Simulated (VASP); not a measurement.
# CdCu3 (Pm-3m) in VASP: further runs, part 3 of 3

VASP 6.6.1. The steps go on from the part before.

**6. Single point, r2SCAN (13.94 Å³/atom)**

This run uses another cell than the first one, of 13.94 Å³/atom.

POSCAR

```
CdCu3
1.0
    3.8202888988      0.0000000000      0.0000000000
    0.0000000000      3.8202888988      0.0000000000
    0.0000000000      0.0000000000      3.8202888988
Cd Cu
1 3
Direct
    0.0000000000      0.0000000000      0.0000000000
    0.0000000000      0.5000000000      0.5000000000
    0.5000000000      0.0000000000      0.5000000000
    0.5000000000      0.5000000000      0.0000000000
```

INCAR.step1

```
SYSTEM = CdCu3
  PREC = Accurate
  ENCUT = 520
  ISMEAR = 0
  SIGMA = 0.1
  LREAL = .False.
  LASPH = .True.
  NELM = 100
  NBANDS = 30
  GGA = PE
  ALGO = Normal
  EDIFF = 1E-4
  LWAVE = .True.
  LCHARG = .False.
```

INCAR.step2

```
SYSTEM = CdCu3
  PREC = Accurate
  ENCUT = 520
  EDIFF = 1E-6
  ISMEAR = 0
  SIGMA = 0.1
  LREAL = .False.
  LASPH = .True.
  NELM = 100
  ALGO = Normal
  ISIF = 2
  LWAVE = .False.
  LCHARG = .False.
  METAGGA = R2SCAN
  LMIXTAU = .True.
  NBANDS = 30
  ISTART = 1
```

KPOINTS

```
Automatic mesh
0
Gamma
  12 12 12
  0 0 0
```

Potentials or basis: VASP PAW PBE potentials, release 64 (Cd, Cu).

Started as:

```sh
$ cat potpaw_PBE.64/Cd/POTCAR potpaw_PBE.64/Cu/POTCAR > POTCAR
$ cp INCAR.step1 INCAR
$ mpirun -np 1 vasp_std > vasp.out
$ cp INCAR.step2 INCAR
$ mpirun -np 1 vasp_std > vasp.out
```

OUTCAR:

```text
SYSTEM = CdCu3
   PREC = Accurate
   ENCUT = 520
   EDIFF = 1E-6
   ISMEAR = 0
   LREAL = .False.
   LASPH = .True.
   NELM = 100
   ISIF = 2
   METAGGA = R2SCAN
   ISTART = 1

 ion  position               nearest neighbor table
   1  0.000  0.000  0.000-   2 2.70   3 2.70   4 2.70   2 2.70   3 2.70   2 2.70   4 2.70   2 2.70
                             3 2.70   4 2.70   3 2.70   4 2.70
   2  0.000  0.500  0.500-   1 2.70   3 2.70   4 2.70   1 2.70   4 2.70   1 2.70   3 2.70   1 2.70
                             3 2.70   4 2.70   4 2.70   3 2.70
   3  0.500  0.000  0.500-   1 2.70   2 2.70   4 2.70   1 2.70   4 2.70   2 2.70   4 2.70   4 2.70
                             1 2.70   2 2.70   1 2.70   2 2.70
   4  0.500  0.500  0.000-   1 2.70   2 2.70   3 2.70   2 2.70   3 2.70   1 2.70   3 2.70   3 2.70
                             1 2.70   2 2.70   2 2.70   1 2.70

  LATTYP: Found a simple cubic cell.
 ALAT       =     3.8202888988

  Lattice vectors:

 A1 = (   3.8202888988,   0.0000000000,   0.0000000000)
 A2 = (   0.0000000000,   3.8202888988,   0.0000000000)
 A3 = (   0.0000000000,   0.0000000000,   3.8202888988)

Analysis of symmetry for initial positions (statically):
=====================================================================
 Subroutine PRICEL returns:
 Original cell was already a primitive cell.

 Routine SETGRP: Setting up the symmetry group for a
 simple cubic supercell.

 Subroutine GETGRP returns: Found 48 space group operations
 (whereof 48 operations were pure point group operations)
 out of a pool of 48 trial point group operations.

The static configuration has the point symmetry O_h .

Analysis of symmetry for dynamics (positions and initial velocities):
=====================================================================
 Subroutine PRICEL returns:
 Original cell was already a primitive cell.

 Routine SETGRP: Setting up the symmetry group for a
 simple cubic supercell.

 Subroutine GETGRP returns: Found 48 space group operations
 (whereof 48 operations were pure point group operations)
 out of a pool of 48 trial point group operations.

The dynamic configuration has the point symmetry O_h .

 Subroutine INISYM returns: Found 48 space group operations
 (whereof 48 operations are pure point group operations),
 and found     1 'primitive' translations

----------------------------------------------------------------------------------------

                                     Primitive cell

  volume of cell :      55.7556

  direct lattice vectors                    reciprocal lattice vectors
     3.820288899  0.000000000  0.000000000     0.261760308  0.000000000  0.000000000
     0.000000000  3.820288899  0.000000000     0.000000000  0.261760308  0.000000000
     0.000000000  0.000000000  3.820288899     0.000000000  0.000000000  0.261760308

  length of vectors
     3.820288899  3.820288899  3.820288899     0.261760308  0.261760308  0.261760308

  position of ions in fractional coordinates (direct lattice)
     0.000000000  0.000000000  0.000000000
     0.000000000  0.500000000  0.500000000
     0.500000000  0.000000000  0.500000000
     0.500000000  0.500000000  0.000000000

  ion indices of the primitive-cell ions
   primitive index   ion index
                 1           1
[... 27 lines left out ...]

 Found     84 irreducible k-points:

 Following reciprocal coordinates:
            Coordinates               Weight
  0.000000  0.000000  0.000000      1.000000
  0.083333  0.000000  0.000000      6.000000
  0.166667  0.000000  0.000000      6.000000
  0.250000  0.000000  0.000000      6.000000
  0.333333  0.000000  0.000000      6.000000
  0.416667  0.000000  0.000000      6.000000
[... 16 lines left out ...]
  0.333333  0.333333  0.000000     12.000000
  0.416667  0.333333  0.000000     24.000000
 [... further k-points ...]
   k-points           NKPTS =     84   k-points in BZ     NKDIM =     84   number of bands    NBANDS=     30
   number of dos      NEDOS =    301   number of ions     NIONS =      4
   total plane-waves  NPLWV =  21952
   dimension x,y,z NGX =    28 NGY =   28 NGZ =   28
   dimension x,y,z NGXF=    56 NGYF=   56 NGZF=   56
   ions per type =               1   3
   NGX,Y,Z   is equivalent  to a cutoff of  12.18, 12.18, 12.18 a.u.
   NGXF,Y,Z  is equivalent  to a cutoff of  24.37, 24.37, 24.37 a.u.
 SYSTEM =  CdCu3
   PREC   = accura    normal or accurate (medium, high low for compatibility)
   ISTART =      1    job   : 0-new  1-cont  2-samecut
   ICHARG =      0    charge: 1-file 2-atom 10-const
   ISPIN  =      1    spin polarized calculation?
   LNONCOLLINEAR =      F non collinear calculations
   LSORBIT =      F    spin-orbit coupling
   LASPH  =      T    aspherical Exc in radial PAW
   ENCUT  =  520.0 eV  38.22 Ry    6.18 a.u.   7.10  7.10  7.10*2*pi/ulx,y,z
   NELM   =    100;   NELMIN=  2; NELMDL=  0     # of ELM steps
   EDIFF  = 0.1E-05   stopping-criterion for ELM
   LREAL  =      F    real-space projection
   EDIFFG = 0.1E-04   stopping-criterion for IOM
   NSW    =      0    number of steps for IOM
   IBRION =     -1    ionic relax: 0-MD 1-quasi-New 2-CG
   NFREE  =      0    steps in history (QN), initial steepest desc. (CG)
   ISIF   =      2    stress and relaxation
   ISYM   =      2    0-nonsym 1-usesym 2-fastsym
   POTIM  = 0.5000    time-step for ionic-motion
   TEBEG  =    0.0;   TEEND  =   0.0 temperature during run
   PSTRESS=    0.0 pullay stress
   NELECT =      45.0000    total number of electrons
   NUPDOWN=      -1.0000    fix difference up-down
   EMIN   =  10.00;   EMAX   =-10.00  energy-range for DOS
   EFERMI =   0.00;   METHOD = LEGACY
   ISMEAR =     0;   SIGMA  =   0.10  broadening in eV -4-tet -1-fermi 0-gaus
   EFERMI_NEDOS =   21; number of points for ismear=-14 and -15
   IALGO  =     38    algorithm
   IMIX   =      4    mixing-type and parameters
     AMIX     =   0.40;   BMIX     =  1.00
     AMIX_MAG =   1.60;   BMIX_MAG =  1.00
  volume/ion in A,a.u.               =      13.94        94.06
  Fermi-wavevector in a.u.,A,eV,Ry     =   1.524226  2.880370 31.609952  2.323266
  Thomas-Fermi vector in A             =   2.632562
   LORBIT       =      0    0 simple, 1 ext, 2 COOP (PROOUT), +10 PAW based schemes
   METAGGA = R2SCAN    functional components
   LHFCALC =     F    Hartree Fock is set to
   AEXX    =    0.0000 exact exchange contribution
   IVDW    =     0    specifies the selected vdW correction
   LEPSILON=     F    determine dielectric tensor
   LRPA    =     F    only Hartree local field effects (RPA)
 non-spin polarized calculation
 Gauss-broadening in eV      SIGMA  =   0.10
  energy-cutoff  :      520.00
  volume of cell :       55.76
 maximum number of plane-waves:      1518
   NGX = 15   NGY = 15   NGZ = 15

 number of electron      44.9999875 magnetization

 Free energy of the ion-electron system (eV)
  ---------------------------------------------------
  ext. energy  EPLUGINS =         0.00000000
  ---------------------------------------------------
  free energy    TOTEN  =       -52.26691305 eV

  energy without entropy =      -52.26169445  energy(sigma->0) =      -52.26430375

 E-fermi :   5.8326     XC(G=0): -13.2105

 val. band max:        5.8242976510   @ k =   0.1667   0.1667   0.0833
 cond. band min:       5.8456718819   @ k =   0.3333   0.2500   0.0833
 fundamental gap:      0.0213742308
 Fermi energy:         5.8325657833

 k-point     1 :       0.0000    0.0000    0.0000
  band No.  band energies     occupation
      1      -3.8164      2.00000
      2      -3.7818      2.00000
      3      -3.7818      2.00000
      4      -3.4615      2.00000
      5      -3.4615      2.00000
      6      -3.4615      2.00000
[... 781 lines left out ...]
     29      15.6583      0.00000
     30      16.3650      0.00000

 [... further k-points ...]

------------------------ aborting loop because EDIFF is reached ----------------------------------------

  FORCE on cell =-STRESS in cart. coord.  units (eV):
  Direction    XX          YY          ZZ          XY          YZ          ZX
  --------------------------------------------------------------------------------------
  -------------------------------------------------------------------------------------
  Total       -0.9794160     -0.9794160     -0.9794160     -0.0000000      0.0000000     -0.0000000
  in kB      -28.1442151    -28.1442151    -28.1442151     -0.0000000      0.0000000     -0.0000000
  external PRESSURE =     -28.1442151 kB  Pullay stress =       0.0000000 kB

 VOLUME and BASIS-vectors are now :
 -----------------------------------------------------------------------------
  energy-cutoff  :      520.00
  volume of cell :       55.76
      direct lattice vectors                 reciprocal lattice vectors
     3.820288899  0.000000000  0.000000000     0.261760308  0.000000000  0.000000000
     0.000000000  3.820288899  0.000000000     0.000000000  0.261760308  0.000000000
     0.000000000  0.000000000  3.820288899     0.000000000  0.000000000  0.261760308

 POSITION                                       TOTAL-FORCE (eV/Angst)
 -----------------------------------------------------------------------------------
      0.00000      0.00000      0.00000         0.000000      0.000000      0.000000
      0.00000      1.91014      1.91014         0.000000      0.000000      0.000000
      1.91014      0.00000      1.91014         0.000000      0.000000      0.000000
      1.91014      1.91014      0.00000         0.000000      0.000000      0.000000
 -----------------------------------------------------------------------------------
    total drift:                                0.000000      0.000000      0.000000

  FREE ENERGIE OF THE ION-ELECTRON SYSTEM (eV)
  ---------------------------------------------------
  free  energy   TOTEN  =       -52.2669130539 eV

  energy  without entropy=      -52.2616944534  energy(sigma->0) =      -52.26430375
```

Wall time 12 min (1 thread of Oxide Virtual Turin-like, shared host); peak memory 0.22 GiB.

What came out:

```yaml
Free_energy: -52.2669 eV
Pressure: -2.8 GPa
Band_gap_on_the_k_mesh: zero (an odd number of electrons rules out a gap without spin polarisation)
```

Caveat: the PAW data sets were made with another functional, which shifts forces and pressure a little.

**7. Overview**

| cell | k mesh | gap on the mesh (eV) | pressure (GPa) |
| --- | --- | --- | --- |
| a = 3.826 Å, 4 atoms | 6 × 6 × 6 | none | -3.7 |
| a = 3.706 Å, 4 atoms | 12 × 12 × 12 | none | 10.6 |
| a = 3.745 Å, 4 atoms | 12 × 12 × 12 | none | 5.3 |
| a = 3.783 Å, 4 atoms | 12 × 12 × 12 | none | 0.9 |
| a = 3.820 Å, 4 atoms | 12 × 12 × 12 | none | -2.8 |

Alike in all rows: task single point; level r2SCAN; potentials or basis VASP PAW PBE potentials, release 64 (Cd, Cu); no spin polarisation; cutoff (eV) 520; smearing gaussian 0.1 eV.

Caveats: the PAW data sets were made with another functional, which shifts forces and pressure a little; the cell stands under pressure (at least some runs); the cell stands under tension (at least some runs).

Total energies depend on the potentials used, so only differences within one code and one set of settings carry meaning.

The gap in the log of VASP goes by the Fermi energy; the results here count the filled bands.